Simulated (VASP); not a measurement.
# K3NaS2 (P-6m2) in VASP: single point with PBEsol

Aim: the single point of K3NaS2 with PBEsol.

All numbers are computed with VASP 6.6.1; they aren't measurements. Logs are shortened: lines on timing, memory, paths and dates and some standing lists are left out, and cuts for length are marked.

## Step 1: The cell of the first run

It takes space group P-6m2 (No. 187, hexagonal). Conventional cell: a = 5.066 Å, b = 5.066 Å, c = 7.148 Å, α = 90.00°, β = 90.00°, γ = 120.00°. Within 4.5 Å of K (site symmetry 3m) lie 6 S at 3.42 to 3.43 Å and 3 Na at 3.42 Å and 5 K at 3.43 to 3.59 Å. K (site symmetry -6m2) has 5 S at 2.93 to 3.57 Å and 6 K at 3.43 Å within 3.9 Å. Na (site symmetry -6m2) has 5 S at 2.93 to 3.57 Å and 6 K at 3.42 Å within 3.9 Å. S (site symmetry -6m2) has 3 Na at 2.93 Å and 8 K at 3.42 to 3.57 Å within 3.9 Å. Within 3.9 Å of S (site symmetry -6m2) lie 9 K at 2.93 to 3.43 Å and 2 Na at 3.57 Å.

## Step 2: Single point, PBEsol

The input, INCAR:

```
SYSTEM = K3NaS2
ALGO = Normal
EDIFF = 1E-7
ENCUT = 520
GGA = PS
ISIF = 2
ISMEAR = 0
LASPH = .True.
LCHARG = .True.
LELF = .True.
LREAL = .False.
LVHAR = .True.
LWAVE = .False.
NBANDS = 32
NELM = 80
PREC = Accurate
SIGMA = 0.01
```

The input, KPOINTS:

```
k-points
0
Gamma
  6 6 4
  0 0 0
```

The input, POSCAR:

```
K3NaS2
1.0
    5.0662505682      0.0000000000      0.0000000000
   -2.5331252841      4.3875016940      0.0000000000
    0.0000000000      0.0000000000      7.1475572258
K Na S
3 1 2
Direct
    0.6666666667      0.3333333333      0.7488881696
    0.6666666667      0.3333333333      0.2511118304
    0.3333333333      0.6666666667      0.0000000000
    0.0000000000      0.0000000000      0.5000000000
    0.3333333333      0.6666666667      0.5000000000
    0.0000000000      0.0000000000      0.0000000000
```

Potentials or basis: VASP PAW PBE potentials, release 64 (K_sv, Na_pv, S).

Started as:

```bash
cat potpaw_PBE.64/K_sv/POTCAR potpaw_PBE.64/Na_pv/POTCAR potpaw_PBE.64/S/POTCAR > POTCAR
mpirun -np 1 vasp_std > vasp.out
```

OUTCAR:

```text
SYSTEM = K3NaS2
   EDIFF = 1E-7
   ENCUT = 520
   GGA = PS
   ISIF = 2
   ISMEAR = 0
   LASPH = .True.
   LREAL = .False.
   NELM = 80
   PREC = Accurate

 ion  position               nearest neighbor table
   1  0.667  0.333  0.749-   3 3.43   3 3.43   3 3.43   2 3.56   2 3.59
   2  0.667  0.333  0.251-   3 3.43   3 3.43   3 3.43   1 3.56   1 3.59
   3  0.333  0.667  0.000-   6 2.93   6 2.93   6 2.93   1 3.43   2 3.43   1 3.43   2 3.43   1 3.43
                             2 3.43
   4  0.000  0.000  0.500-
   5  0.333  0.667  0.500-
   6  0.000  0.000  0.000-   3 2.93   3 2.93   3 2.93

  LATTYP: Found a hexagonal cell.
 ALAT       =     5.0662505682
 C/A-ratio  =     1.4108179470

  Lattice vectors:

 A1 = (   5.0662505682,   0.0000000000,   0.0000000000)
 A2 = (  -2.5331252841,   4.3875016940,   0.0000000000)
 A3 = (   0.0000000000,   0.0000000000,   7.1475572258)

Analysis of symmetry for initial positions (statically):
=====================================================================
 Subroutine PRICEL returns:
 Original cell was already a primitive cell.

 Routine SETGRP: Setting up the symmetry group for a
 hexagonal supercell.

 Subroutine GETGRP returns: Found 12 space group operations
 (whereof 12 operations were pure point group operations)
 out of a pool of 24 trial point group operations.

The static configuration has the point symmetry D_3h.

Analysis of symmetry for dynamics (positions and initial velocities):
=====================================================================
 Subroutine PRICEL returns:
 Original cell was already a primitive cell.

 Routine SETGRP: Setting up the symmetry group for a
 hexagonal supercell.

 Subroutine GETGRP returns: Found 12 space group operations
 (whereof 12 operations were pure point group operations)
 out of a pool of 24 trial point group operations.

The dynamic configuration has the point symmetry D_3h.

 Subroutine INISYM returns: Found 12 space group operations
 (whereof 12 operations are pure point group operations),
 and found     1 'primitive' translations

----------------------------------------------------------------------------------------

                                     Primitive cell

  volume of cell :     158.8772

  direct lattice vectors                    reciprocal lattice vectors
     5.066250568  0.000000000  0.000000000     0.197384631  0.113960070  0.000000000
    -2.533125284  4.387501694  0.000000000     0.000000000  0.227920140  0.000000000
     0.000000000  0.000000000  7.147557226     0.000000000  0.000000000  0.139907939

  length of vectors
     5.066250568  5.066250568  7.147557226     0.227920140  0.227920140  0.139907939

  position of ions in fractional coordinates (direct lattice)
     0.666666667  0.333333333  0.748888170
     0.666666667  0.333333333  0.251111830
     0.333333333  0.666666667  0.000000000
     0.000000000  0.000000000  0.500000000
     0.333333333  0.666666667  0.500000000
     0.000000000  0.000000000  0.000000000

  ion indices of the primitive-cell ions
   primitive index   ion index
                 1           1
                 2           2
                 3           3
                 4           4
                 5           5
                 6           6

----------------------------------------------------------------------------------------

 KPOINTS: k-points

Automatic generation of k-mesh.
 Grid dimensions read from file:
 generate k-points for:    6    6    4

 Generating k-lattice:

  Cartesian coordinates                     Fractional coordinates (reciprocal lattice)
     0.032897439  0.018993345  0.000000000     0.166666667  0.000000000  0.000000000
     0.000000000  0.037986690  0.000000000     0.000000000  0.166666667  0.000000000
     0.000000000  0.000000000  0.034976985     0.000000000  0.000000000  0.250000000

  Length of vectors
     0.037986690  0.037986690  0.034976985

  Shift w.r.t. Gamma in fractional coordinates (k-lattice)
     0.000000000  0.000000000  0.000000000

 Subroutine IBZKPT returns following result:
 ===========================================

 Found     21 irreducible k-points:

 Following reciprocal coordinates:
            Coordinates               Weight
  0.000000  0.000000  0.000000      1.000000
  0.166667  0.000000  0.000000      6.000000
  0.333333  0.000000  0.000000      6.000000
  0.500000  0.000000  0.000000      3.000000
  0.166667  0.166667  0.000000      6.000000
  0.333333  0.166667  0.000000     12.000000
[... 13 lines left out ...]
  0.333333  0.166667  0.500000     12.000000
  0.333333  0.333333  0.500000      2.000000
   k-points           NKPTS =     21   k-points in BZ     NKDIM =     21   number of bands    NBANDS=     32
   number of dos      NEDOS =    301   number of ions     NIONS =      6
   total plane-waves  NPLWV =  86400
   dimension x,y,z NGX =    40 NGY =   40 NGZ =   54
   dimension x,y,z NGXF=    80 NGYF=   80 NGZF=  108
   ions per type =               3   1   2
   NGX,Y,Z   is equivalent  to a cutoff of  13.13, 13.13, 12.56 a.u.
   NGXF,Y,Z  is equivalent  to a cutoff of  26.25, 26.25, 25.12 a.u.
 SYSTEM =  K3NaS2
   PREC   = accura    normal or accurate (medium, high low for compatibility)
   ISTART =      0    job   : 0-new  1-cont  2-samecut
   ICHARG =      2    charge: 1-file 2-atom 10-const
   ISPIN  =      1    spin polarized calculation?
   LNONCOLLINEAR =      F non collinear calculations
   LSORBIT =      F    spin-orbit coupling
   LASPH  =      T    aspherical Exc in radial PAW
   ENCUT  =  520.0 eV  38.22 Ry    6.18 a.u.   9.42  9.42 13.29*2*pi/ulx,y,z
   NELM   =     80;   NELMIN=  2; NELMDL= -5     # of ELM steps
   EDIFF  = 0.1E-06   stopping-criterion for ELM
   LREAL  =      F    real-space projection
   EDIFFG = 0.1E-05   stopping-criterion for IOM
   NSW    =      0    number of steps for IOM
   IBRION =     -1    ionic relax: 0-MD 1-quasi-New 2-CG
   NFREE  =      0    steps in history (QN), initial steepest desc. (CG)
   ISIF   =      2    stress and relaxation
   ISYM   =      2    0-nonsym 1-usesym 2-fastsym
   POTIM  = 0.5000    time-step for ionic-motion
   TEBEG  =    0.0;   TEEND  =   0.0 temperature during run
   PSTRESS=    0.0 pullay stress
   NELECT =      46.0000    total number of electrons
   NUPDOWN=      -1.0000    fix difference up-down
   EMIN   =  10.00;   EMAX   =-10.00  energy-range for DOS
   EFERMI =   0.00;   METHOD = LEGACY
   ISMEAR =     0;   SIGMA  =   0.01  broadening in eV -4-tet -1-fermi 0-gaus
   EFERMI_NEDOS =   21; number of points for ismear=-14 and -15
   IALGO  =     38    algorithm
   IMIX   =      4    mixing-type and parameters
     AMIX     =   0.40;   BMIX     =  1.00
     AMIX_MAG =   1.60;   BMIX_MAG =  1.00
  volume/ion in A,a.u.               =      26.48       178.69
  Fermi-wavevector in a.u.,A,eV,Ry     =   1.083029  2.046629 15.958990  1.172953
  Thomas-Fermi vector in A             =   2.219085
   LORBIT       =      0    0 simple, 1 ext, 2 COOP (PROOUT), +10 PAW based schemes
   GGA     = PS    functional components
   LHFCALC =     F    Hartree Fock is set to
   AEXX    =    0.0000 exact exchange contribution
   IVDW    =     0    specifies the selected vdW correction
   LEPSILON=     F    determine dielectric tensor
   LRPA    =     F    only Hartree local field effects (RPA)
 non-spin polarized calculation
 Gauss-broadening in eV      SIGMA  =   0.01
  energy-cutoff  :      520.00
  volume of cell :      158.88
 maximum number of plane-waves:      4322
 NGX is ok and might be reduce to    40
   NGX = 19   NGY = 19   NGZ = 27

 number of electron      45.9999990 magnetization

 Free energy of the ion-electron system (eV)
  ---------------------------------------------------
  ext. energy  EPLUGINS =         0.00000000
  ---------------------------------------------------
  free energy    TOTEN  =       -19.52579806 eV

  energy without entropy =      -19.52579806  energy(sigma->0) =      -19.52579806

 E-fermi :   0.9609     XC(G=0):  -8.4428

 val. band max:        0.8785626952   @ k =   0.0000   0.0000   0.0000
 cond. band min:       2.8474673332   @ k =   0.0000   0.0000   0.0000
 fundamental gap:      1.9689046380
 Fermi energy:         0.9608921557

 k-point     1 :       0.0000    0.0000    0.0000
  band No.  band energies     occupation
      1     -29.0006      2.00000
      2     -28.9530      2.00000
      3     -28.1564      2.00000
      4     -22.4345      2.00000
      5     -22.4134      2.00000
      6     -22.4134      2.00000
[... 24 lines left out ...]
     31       7.6849      0.00000
     32       7.8812      0.00000

 k-point     2 :       0.1667    0.0000    0.0000
  band No.  band energies     occupation
      1     -28.9992      2.00000
      2     -28.9528      2.00000
      3     -28.1572      2.00000
      4     -22.4346      2.00000
      5     -22.4138      2.00000
      6     -22.4135      2.00000
[... 24 lines left out ...]
     31       7.4289      0.00000
     32       7.4521      0.00000

 k-point     3 :       0.3333    0.0000    0.0000
  band No.  band energies     occupation
      1     -28.9964      2.00000
      2     -28.9522      2.00000
      3     -28.1588      2.00000
      4     -22.4347      2.00000
      5     -22.4146      2.00000
      6     -22.4137      2.00000
[... 24 lines left out ...]
     31       7.2054      0.00000
     32       7.5859      0.00000

 k-point     4 :       0.5000    0.0000    0.0000
  band No.  band energies     occupation
      1     -28.9950      2.00000
      2     -28.9519      2.00000
      3     -28.1596      2.00000
      4     -22.4347      2.00000
      5     -22.4150      2.00000
      6     -22.4138      2.00000
[... 549 lines left out ...]
     31       6.9935      0.00000
     32       7.2738      0.00000

 k-point    20 :       0.3333    0.1667    0.5000
  band No.  band energies     occupation
      1     -28.9741      2.00000
      2     -28.9729      2.00000
      3     -28.1596      2.00000
      4     -22.4347      2.00000
      5     -22.4150      2.00000
      6     -22.4139      2.00000
[... 24 lines left out ...]
     31       7.3333      0.00000
     32       7.3568      0.00000

 k-point    21 :       0.3333    0.3333    0.5000
  band No.  band energies     occupation
      1     -28.9740      2.00000
      2     -28.9722      2.00000
      3     -28.1600      2.00000
      4     -22.4347      2.00000
      5     -22.4152      2.00000
      6     -22.4140      2.00000
[... 24 lines left out ...]
     31       6.9860      0.00000
     32       7.2391      0.00000

------------------------ aborting loop because EDIFF is reached ----------------------------------------

  FORCE on cell =-STRESS in cart. coord.  units (eV):
  Direction    XX          YY          ZZ          XY          YZ          ZX
  --------------------------------------------------------------------------------------
  -------------------------------------------------------------------------------------
  Total       -0.5485308     -0.5485308     -0.2412222      0.0000000      0.0000000      0.0000000
  in kB       -5.5315903     -5.5315903     -2.4325752      0.0000000      0.0000000      0.0000000
  external PRESSURE =      -4.4985853 kB  Pullay stress =       0.0000000 kB

 VOLUME and BASIS-vectors are now :
 -----------------------------------------------------------------------------
  energy-cutoff  :      520.00
  volume of cell :      158.88
      direct lattice vectors                 reciprocal lattice vectors
     5.066250568  0.000000000  0.000000000     0.197384631  0.113960070  0.000000000
    -2.533125284  4.387501694  0.000000000     0.000000000  0.227920140  0.000000000
     0.000000000  0.000000000  7.147557226     0.000000000  0.000000000  0.139907939

 POSITION                                       TOTAL-FORCE (eV/Angst)
 -----------------------------------------------------------------------------------
      2.53313      1.46250      5.35272        -0.000000     -0.000000     -0.015756
      2.53313      1.46250      1.79484        -0.000000     -0.000000      0.015756
     -0.00000      2.92500      0.00000         0.000000     -0.000000      0.000000
      0.00000      0.00000      3.57378        -0.000000      0.000000      0.000000
     -0.00000      2.92500      3.57378         0.000000     -0.000000      0.000000
      0.00000      0.00000      0.00000        -0.000000     -0.000000      0.000000
 -----------------------------------------------------------------------------------
    total drift:                               -0.000001      0.000000      0.000000

  FREE ENERGIE OF THE ION-ELECTRON SYSTEM (eV)
  ---------------------------------------------------
  free  energy   TOTEN  =       -19.5257980645 eV

  energy  without entropy=      -19.5257980645  energy(sigma->0) =      -19.52579806
```

It took 4.6 min on 1 thread of AMD EPYC 7R13, shared host; peak memory 0.29 GiB.

Results:

| Item | Value |
| --- | --- |
| Free energy | -19.5258 eV |
| Pressure | -0.4 GPa |
| Largest force | 0.016 eV/Å |
| Band gap on the k mesh | 1.97 eV |

Forces on the atoms (eV/Å):
```
K    0.000  0.000 -0.016
K    0.000  0.000  0.016
K    0.000  0.000  0.000
Na   0.000  0.000  0.000
S    0.000  0.000  0.000
S    0.000  0.000  0.000
```

Stress tensor (GPa, compression positive):
```
-0.55  0.00  0.00
 0.00 -0.55  0.00
 0.00  0.00 -0.24
```

Levels at points of the mesh, in eV from the valence-band top:
| k point | band 20 | band 21 | band 22 | band 23 | band 24 | band 25 | band 26 | band 27 |
| --- | --- | --- | --- | --- | --- | --- | --- | --- |
| (0.00, 0.00, 0.00) | -1.03 | -0.54 | -0.54 | 0.00 | 1.97 | 4.15 | 4.71 | 4.76 |
| (0.50, 0.00, 0.00) | -0.97 | -0.84 | -0.67 | -0.47 | 3.30 | 4.47 | 4.88 | 5.14 |
| (0.00, 0.00, 0.50) | -0.87 | -0.87 | -0.74 | -0.74 | 3.20 | 3.95 | 4.79 | 4.79 |
| (0.50, 0.00, 0.50) | -0.97 | -0.61 | -0.48 | -0.47 | 3.93 | 4.43 | 4.61 | 5.18 |

Caveat: the PAW data sets were made with another functional, which shifts forces and pressure a little.
